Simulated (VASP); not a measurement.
# Li3Au (R-3m) in VASP: a series of runs

The runs below take Li3Au through single point, with PBEsol.

Everything below comes from runs of VASP 6.6.1. Logs are shortened: lines on timing, memory, paths and dates and some standing lists are left out, and cuts for length are marked.

## Step 1: The cell of the first run

It takes space group R-3m (No. 166, trigonal). The conventional cell has a = 4.353 Å, b = 4.353 Å, c = 10.835 Å, α = 90.00°, β = 90.00°, γ = 120.00°. Within 3.5 Å of Li (site symmetry 3m) lie 10 Li at 2.67 to 3.09 Å and 4 Au at 2.67 to 2.71 Å. Within 3.5 Å of Li (site symmetry -3m) lie 8 Li at 2.67 to 2.71 Å and 6 Au at 3.09 Å. Au (site symmetry -3m) has 14 Li at 2.67 to 3.09 Å within 3.5 Å.

## Step 2: Single point, PBEsol (biaxial strain in the a-b plane: -1.0 %)

The input, INCAR:

```
SYSTEM = Li3Au
PREC = Accurate
ENCUT = 520
EDIFF = 1E-6
ISMEAR = 0
SIGMA = 0.1
LREAL = .FALSE.
LASPH = .TRUE.
NELM = 80
ALGO = Fast
ISIF = 2
LWAVE = .FALSE.
LCHARG = .FALSE.
GGA = PS
NBANDS = 18
```

The input, KPOINTS:

```
Automatic mesh
0
G
  14 14 14
  0 0 0
```

The input, POSCAR:

```
Li3Au
1.0
    0.0000000000      3.0780948423      3.0780948423
    3.0780948423      0.0000000000      3.0780948423
    3.1112595005      3.1112595005     -0.0331646582
Li Au
3 1
Direct
    0.2500000000      0.2500000000      0.2500000000
    0.7500000000      0.7500000000      0.7500000000
    0.5000000000      0.5000000000      0.5000000000
    0.0000000000      0.0000000000      0.0000000000
```

Potentials or basis: VASP PAW PBE potentials, release 64 (Li_sv, Au).

Launch:

```
$ cat potpaw_PBE.64/Li_sv/POTCAR potpaw_PBE.64/Au/POTCAR > POTCAR
$ mpirun -np 1 vasp_std > vasp.out
```

OUTCAR:

```text
SYSTEM = Li3Au
   PREC = Accurate
   ENCUT = 520
   EDIFF = 1E-6
   ISMEAR = 0
   LREAL = .FALSE.
   LASPH = .TRUE.
   NELM = 80
   ISIF = 2
   GGA = PS

 ion  position               nearest neighbor table
   1  0.250  0.250  0.250-   4 2.67   4 2.67   4 2.67   4 2.71
   2  0.750  0.750  0.750-   4 2.67   4 2.67   4 2.67   4 2.71
   3  0.500  0.500  0.500-   4 3.09   4 3.09   4 3.09   4 3.09   4 3.09   4 3.09
   4  0.000  0.000  0.000-   2 2.67   2 2.67   1 2.67   2 2.67   1 2.67   1 2.67   2 2.71   1 2.71
                             3 3.09   3 3.09   3 3.09   3 3.09   3 3.09   3 3.09

  LATTYP: Found a trigonal (rhomboedric) cell.
 ALAT       =     4.4001103683
 COS(alpha) =     0.5106305498

  Lattice vectors:

 A1 = (   3.1112595005,   0.0331646582,  -3.1112595005)
 A2 = (   0.0331646582,   3.1112595005,  -3.1112595005)
 A3 = (   3.1112595005,   3.1112595005,  -0.0331646582)

Analysis of symmetry for initial positions (statically):
=====================================================================
 Subroutine PRICEL returns:
 Original cell was already a primitive cell.

 Routine SETGRP: Setting up the symmetry group for a
 trigonal (rhombohedral) supercell.

 Subroutine GETGRP returns: Found 12 space group operations
 (whereof 12 operations were pure point group operations)
 out of a pool of 12 trial point group operations.

The static configuration has the point symmetry D_3d.

Analysis of symmetry for dynamics (positions and initial velocities):
=====================================================================
 Subroutine PRICEL returns:
 Original cell was already a primitive cell.

 Routine SETGRP: Setting up the symmetry group for a
 trigonal (rhombohedral) supercell.

 Subroutine GETGRP returns: Found 12 space group operations
 (whereof 12 operations were pure point group operations)
 out of a pool of 12 trial point group operations.

The dynamic configuration has the point symmetry D_3d.

 Subroutine INISYM returns: Found 12 space group operations
 (whereof 12 operations are pure point group operations),
 and found     1 'primitive' translations

----------------------------------------------------------------------------------------

                                     Primitive cell

  volume of cell :      59.2705

  direct lattice vectors                    reciprocal lattice vectors
     0.000000000  3.078094842  3.078094842    -0.161576970  0.163299309  0.161576970
     3.078094842  0.000000000  3.078094842     0.163299309 -0.161576970  0.161576970
     3.111259501  3.111259501 -0.033164658     0.159854631  0.159854631 -0.159854631

  length of vectors
     4.353083472  4.353083472  4.400110368     0.280857435  0.280857435  0.276876342

  position of ions in fractional coordinates (direct lattice)
     0.250000000  0.250000000  0.250000000
     0.750000000  0.750000000  0.750000000
     0.500000000  0.500000000  0.500000000
     0.000000000  0.000000000  0.000000000

  ion indices of the primitive-cell ions
   primitive index   ion index
                 1           1
                 2           2
                 3           3
                 4           4

----------------------------------------------------------------------------------------

 KPOINTS: Automatic mesh

Automatic generation of k-mesh.
 Grid dimensions read from file:
 generate k-points for:   14   14   14

 Generating k-lattice:

  Cartesian coordinates                     Fractional coordinates (reciprocal lattice)
    -0.011541212  0.011664236  0.011541212     0.071428571  0.000000000 -0.000000000
     0.011664236 -0.011541212  0.011541212     0.000000000  0.071428571 -0.000000000
     0.011418188  0.011418188 -0.011418188     0.000000000  0.000000000  0.071428571

  Length of vectors
     0.020061245  0.020061245  0.019776882

  Shift w.r.t. Gamma in fractional coordinates (k-lattice)
     0.000000000  0.000000000  0.000000000

 Subroutine IBZKPT returns following result:
 ===========================================

 Found    288 irreducible k-points:

 Following reciprocal coordinates:
            Coordinates               Weight
  0.000000  0.000000  0.000000      1.000000
  0.071429  0.000000  0.000000      6.000000
  0.142857  0.000000 -0.000000      6.000000
  0.214286  0.000000  0.000000      6.000000
  0.285714  0.000000 -0.000000      6.000000
  0.357143  0.000000 -0.000000      6.000000
[... 16 lines left out ...]
  0.214286  0.142857  0.000000     12.000000
  0.285714  0.142857  0.000000     12.000000
 [... further k-points ...]
   k-points           NKPTS =    288   k-points in BZ     NKDIM =    288   number of bands    NBANDS=     18
   number of dos      NEDOS =    301   number of ions     NIONS =      4
   total plane-waves  NPLWV =  36864
   dimension x,y,z NGX =    32 NGY =   32 NGZ =   36
   dimension x,y,z NGXF=    64 NGYF=   64 NGZF=   72
   ions per type =               3   1
   NGX,Y,Z   is equivalent  to a cutoff of  12.22, 12.22, 13.60 a.u.
   NGXF,Y,Z  is equivalent  to a cutoff of  24.44, 24.44, 27.20 a.u.
 SYSTEM =  Li3Au
   PREC   = accura    normal or accurate (medium, high low for compatibility)
   ISTART =      0    job   : 0-new  1-cont  2-samecut
   ICHARG =      2    charge: 1-file 2-atom 10-const
   ISPIN  =      1    spin polarized calculation?
   LNONCOLLINEAR =      F non collinear calculations
   LSORBIT =      F    spin-orbit coupling
   LASPH  =      T    aspherical Exc in radial PAW
   ENCUT  =  520.0 eV  38.22 Ry    6.18 a.u.   8.09  8.09  8.18*2*pi/ulx,y,z
   NELM   =     80;   NELMIN=  2; NELMDL= -5     # of ELM steps
   EDIFF  = 0.1E-05   stopping-criterion for ELM
   LREAL  =      F    real-space projection
   EDIFFG = 0.1E-04   stopping-criterion for IOM
   NSW    =      0    number of steps for IOM
   IBRION =     -1    ionic relax: 0-MD 1-quasi-New 2-CG
   NFREE  =      0    steps in history (QN), initial steepest desc. (CG)
   ISIF   =      2    stress and relaxation
   ISYM   =      2    0-nonsym 1-usesym 2-fastsym
   POTIM  = 0.5000    time-step for ionic-motion
   TEBEG  =    0.0;   TEEND  =   0.0 temperature during run
   PSTRESS=    0.0 pullay stress
   NELECT =      20.0000    total number of electrons
   NUPDOWN=      -1.0000    fix difference up-down
   EMIN   =  10.00;   EMAX   =-10.00  energy-range for DOS
   EFERMI =   0.00;   METHOD = LEGACY
   ISMEAR =     0;   SIGMA  =   0.10  broadening in eV -4-tet -1-fermi 0-gaus
   EFERMI_NEDOS =   21; number of points for ismear=-14 and -15
   IALGO  =     68    algorithm
   IMIX   =      4    mixing-type and parameters
     AMIX     =   0.40;   BMIX     =  1.00
     AMIX_MAG =   1.60;   BMIX_MAG =  1.00
  volume/ion in A,a.u.               =      14.82        99.99
  Fermi-wavevector in a.u.,A,eV,Ry     =   1.139739  2.153794 17.674022  1.299004
  Thomas-Fermi vector in A             =   2.276442
   LORBIT       =      0    0 simple, 1 ext, 2 COOP (PROOUT), +10 PAW based schemes
   GGA     = PS    functional components
   LHFCALC =     F    Hartree Fock is set to
   AEXX    =    0.0000 exact exchange contribution
   IVDW    =     0    specifies the selected vdW correction
   LEPSILON=     F    determine dielectric tensor
   LRPA    =     F    only Hartree local field effects (RPA)
 non-spin polarized calculation
 RMM-DIIS sequential band-by-band and
 Gauss-broadening in eV      SIGMA  =   0.10
  energy-cutoff  :      520.00
  volume of cell :       59.27
 maximum number of plane-waves:      1621
   NGX = 17   NGY = 17   NGZ = 17

 number of electron      19.9999987 magnetization

 Free energy of the ion-electron system (eV)
  ---------------------------------------------------
  ext. energy  EPLUGINS =         0.00000000
  ---------------------------------------------------
  free energy    TOTEN  =       -11.29813367 eV

  energy without entropy =      -11.29093859  energy(sigma->0) =      -11.29453613

 E-fermi :   3.8713     XC(G=0):  -9.3992

 val. band max:        3.8655973365   @ k =  -0.2143   0.0000   0.2143
 cond. band min:       3.8742363453   @ k =  -0.0714  -0.1429   0.2143
 fundamental gap:      0.0086390088
 Fermi energy:         3.8712789643

 k-point     1 :       0.0000    0.0000    0.0000
  band No.  band energies     occupation
      1     -41.7849      2.00000
      2     -41.2061      2.00000
      3     -41.1898      2.00000
      4      -2.2591      2.00000
      5      -0.7368      2.00000
      6      -0.7356      2.00000
[... 10 lines left out ...]
     17      10.7855      0.00000
     18      10.8732      0.00000

 k-point     2 :       0.0714    0.0000    0.0000
  band No.  band energies     occupation
      1     -41.7846      2.00000
      2     -41.2060      2.00000
      3     -41.1897      2.00000
      4      -2.2118      2.00000
      5      -0.7315      2.00000
      6      -0.7251      2.00000
[... 10 lines left out ...]
     17      10.7155      0.00000
     18      10.9119      0.00000

 k-point     3 :       0.1429    0.0000   -0.0000
  band No.  band energies     occupation
      1     -41.7843      2.00000
      2     -41.2055      2.00000
      3     -41.1904      2.00000
      4      -2.0735      2.00000
      5      -0.7152      2.00000
      6      -0.6964      2.00000
[... 10 lines left out ...]
     17      10.8766      0.00000
     18      11.0860      0.00000

 k-point     4 :       0.2143    0.0000    0.0000
  band No.  band energies     occupation
      1     -41.7839      2.00000
      2     -41.2047      2.00000
      3     -41.1915      2.00000
      4      -1.8591      2.00000
      5      -0.6754      2.00000
      6      -0.6667      2.00000
[... 375 lines left out ...]
      4      -2.0124      2.00000
      5      -0.7318      2.00000
      6      -0.6645      2.00000
[... 10 lines left out ...]
     17      12.1639      0.00000
     18      12.2621      0.00000

 k-point    23 :       0.2143    0.1429    0.0000
  band No.  band energies     occupation
      1     -41.7839      2.00000
      2     -41.2048      2.00000
      3     -41.1914      2.00000
      4      -1.8512      2.00000
      5      -0.7227      2.00000
      6      -0.6289      2.00000
[... 10 lines left out ...]
     17      12.4450      0.00000
     18      12.7621      0.00000

 k-point    24 :       0.2857    0.1429    0.0000
  band No.  band energies     occupation
      1     -41.7835      2.00000
      2     -41.2040      2.00000
      3     -41.1925      2.00000
      4      -1.6236      2.00000
      5      -0.6934      2.00000
      6      -0.6163      2.00000
[... 10 lines left out ...]
     17      12.4676      0.00000
     18      13.3699      0.00000

 [... further k-points ...]
[... 5 lines left out ...]
  --------------------------------------------------------------------------------------
  -------------------------------------------------------------------------------------
  Total        0.1518458      0.1518458      0.1518458     -0.0979330      0.0979330      0.0979330
  in kB        4.1046355      4.1046355      4.1046355     -2.6472865      2.6472865      2.6472865
  external PRESSURE =       4.1046355 kB  Pullay stress =       0.0000000 kB

 VOLUME and BASIS-vectors are now :
 -----------------------------------------------------------------------------
  energy-cutoff  :      520.00
  volume of cell :       59.27
      direct lattice vectors                 reciprocal lattice vectors
     0.000000000  3.078094842  3.078094842    -0.161576970  0.163299309  0.161576970
     3.078094842  0.000000000  3.078094842     0.163299309 -0.161576970  0.161576970
     3.111259501  3.111259501 -0.033164658     0.159854631  0.159854631 -0.159854631

 POSITION                                       TOTAL-FORCE (eV/Angst)
 -----------------------------------------------------------------------------------
      1.54734      1.54734      1.53076        -0.000798     -0.000798      0.000798
      4.64202      4.64202      4.59227         0.000798      0.000798     -0.000798
      3.09468      3.09468      3.06151         0.000000      0.000000     -0.000000
      0.00000      0.00000      0.00000        -0.000000     -0.000000      0.000000
 -----------------------------------------------------------------------------------
    total drift:                                0.000000     -0.000000      0.000000

  FREE ENERGIE OF THE ION-ELECTRON SYSTEM (eV)
  ---------------------------------------------------
  free  energy   TOTEN  =       -11.2981336727 eV

  energy  without entropy=      -11.2909385924  energy(sigma->0) =      -11.29453613
```

Run time: 7.4 min. Hardware: 1 thread of Intel Xeon Platinum 8259CL at 2.50GHz (Skylake/Cascade Lake), shared host; peak memory 0.4 GiB.

Results:

```yaml
Free_energy: -11.2981 eV
Band_gap_on_the_k_mesh: zero (bands 10 and 11 overlap by 4.71 eV)
```

Caveat: the cell differs from its parent crystal (biaxial strain in the a-b plane: -1.0 %); the cutoff is under 1.25 times the usual one of these potentials, so pressure, stress and relaxed cells hold a basis-set (Pulay) error; the PAW data sets were made with another functional, which shifts forces and pressure a little; spin-orbit coupling is left out, which moves the levels of the heavy elements.

## Step 3: Single point, PBEsol (biaxial strain in the a-b plane: +1.0 %)

The input, INCAR:

```
  ALGO = Fast
  EDIFF = 1E-7
  ENCUT = 520
  GGA = PS
  ISIF = 2
  ISMEAR = 0
  LASPH = T
  LCHARG = F
  LREAL = F
  LWAVE = F
  NBANDS = 18
  NELM = 80
  PREC = Accurate
  SIGMA = 0.1
```

The input, KPOINTS:

```
k-points
0
Gamma
  14 14 14
```

The input, POSCAR:

```
Li3Au
1.0
    0.0000000000      3.1402785765      3.1402785765
    3.1402785765      0.0000000000      3.1402785765
    3.1071139182      3.1071139182      0.0331646582
Li Au
3 1
Direct
    0.2500000000      0.2500000000      0.2500000000
    0.7500000000      0.7500000000      0.7500000000
    0.5000000000      0.5000000000      0.5000000000
    0.0000000000      0.0000000000      0.0000000000
```

Potentials or basis: VASP PAW PBE potentials, release 64 (Li_sv, Au).

Launch:

```
$ cat potpaw_PBE.64/Li_sv/POTCAR potpaw_PBE.64/Au/POTCAR > POTCAR
$ mpirun -np 1 vasp_std > vasp.out
```

OUTCAR:

```text
EDIFF = 1E-7
   ENCUT = 520
   GGA = PS
   ISIF = 2
   ISMEAR = 0
   LASPH = T
   LREAL = F
   NELM = 80
   PREC = Accurate

 ion  position               nearest neighbor table
   1  0.250  0.250  0.250-   4 2.68   4 2.71   4 2.71   4 2.71
   2  0.750  0.750  0.750-   4 2.68   4 2.71   4 2.71   4 2.71
   3  0.500  0.500  0.500-
   4  0.000  0.000  0.000-   2 2.68   1 2.68   2 2.71   1 2.71   2 2.71   2 2.71   1 2.71   1 2.71

  LATTYP: Found a trigonal (rhomboedric) cell.
[... 686 lines left out ...]
      6      -0.7263      2.00000
[... 10 lines left out ...]
     17      12.0796      0.00000
     18      13.1238      0.00000

 [... further k-points ...]
[... 5 lines left out ...]
  --------------------------------------------------------------------------------------
  -------------------------------------------------------------------------------------
  Total       -0.2363218     -0.2363218     -0.2363218      0.1080340     -0.1080340     -0.1080340
  in kB       -6.2117616     -6.2117616     -6.2117616      2.8396931     -2.8396931     -2.8396931
  external PRESSURE =      -6.2117616 kB  Pullay stress =       0.0000000 kB

 VOLUME and BASIS-vectors are now :
 -----------------------------------------------------------------------------
  energy-cutoff  :      520.00
  volume of cell :       60.95
      direct lattice vectors                 reciprocal lattice vectors
     0.000000000  3.140278577  3.140278577    -0.160075850  0.158367235  0.160075850
     3.140278577  0.000000000  3.140278577     0.158367235 -0.160075850  0.160075850
     3.107113918  3.107113918  0.033164658     0.161784465  0.161784465 -0.161784465

 POSITION                                       TOTAL-FORCE (eV/Angst)
 -----------------------------------------------------------------------------------
      1.56185      1.56185      1.57843         0.001920      0.001920     -0.001920
      4.68554      4.68554      4.73529        -0.001920     -0.001920      0.001920
      3.12370      3.12370      3.15686         0.000000      0.000000      0.000000
      0.00000      0.00000      0.00000         0.000000      0.000000      0.000000
 -----------------------------------------------------------------------------------
    total drift:                               -0.000000      0.000000      0.000000

  FREE ENERGIE OF THE ION-ELECTRON SYSTEM (eV)
  ---------------------------------------------------
  free  energy   TOTEN  =       -11.2988832154 eV

  energy  without entropy=      -11.2914795559  energy(sigma->0) =      -11.29518139
```

Run time: 12 min. Hardware: 1 thread of Intel Xeon Platinum 8259CL at 2.50GHz (Skylake/Cascade Lake), shared host; peak memory 0.42 GiB.

What came out:

| Item | Value |
| --- | --- |
| Free energy | -11.2989 eV |
| Largest force | 0.003 eV/Å |
| Band gap on the k mesh | zero (bands 10 and 11 overlap by 4.74 eV) |

Forces in eV/Å, atoms in the order of the input:
```
Li   0.002  0.002 -0.002
Li  -0.002 -0.002  0.002
Li   0.000  0.000  0.000
Au   0.000  0.000  0.000
```

Levels at points of the mesh, in eV from the Fermi level:
```csv
k point,band 6,band 7,band 8,band 9,band 10,band 11,band 12,band 13,band 14,band 15
"(0.00, 0.00, 0.00)",-4.53,-4.53,-4.15,-4.15,3.98,3.98,4.17,5.88,5.88,6.03
"(0.50, 0.00, 0.00)",-4.49,-4.04,-4.04,-3.62,-2.12,3.03,3.09,4.59,4.59,6.91
"(0.50, 0.50, 0.00)",-4.05,-4.03,-3.99,-3.15,-1.37,-0.02,0.10,3.96,6.44,10.96
"(0.00, 0.00, 0.50)",-4.49,-4.03,-4.03,-3.62,-2.06,2.95,2.95,4.50,4.50,6.75
```

Caveat: the cell differs from its parent crystal (biaxial strain in the a-b plane: +1.0 %); the cutoff is under 1.25 times the usual one of these potentials, so pressure, stress and relaxed cells hold a basis-set (Pulay) error; the PAW data sets were made with another functional, which shifts forces and pressure a little; spin-orbit coupling is left out, which moves the levels of the heavy elements.

(Part 1 of 2 ends here.)
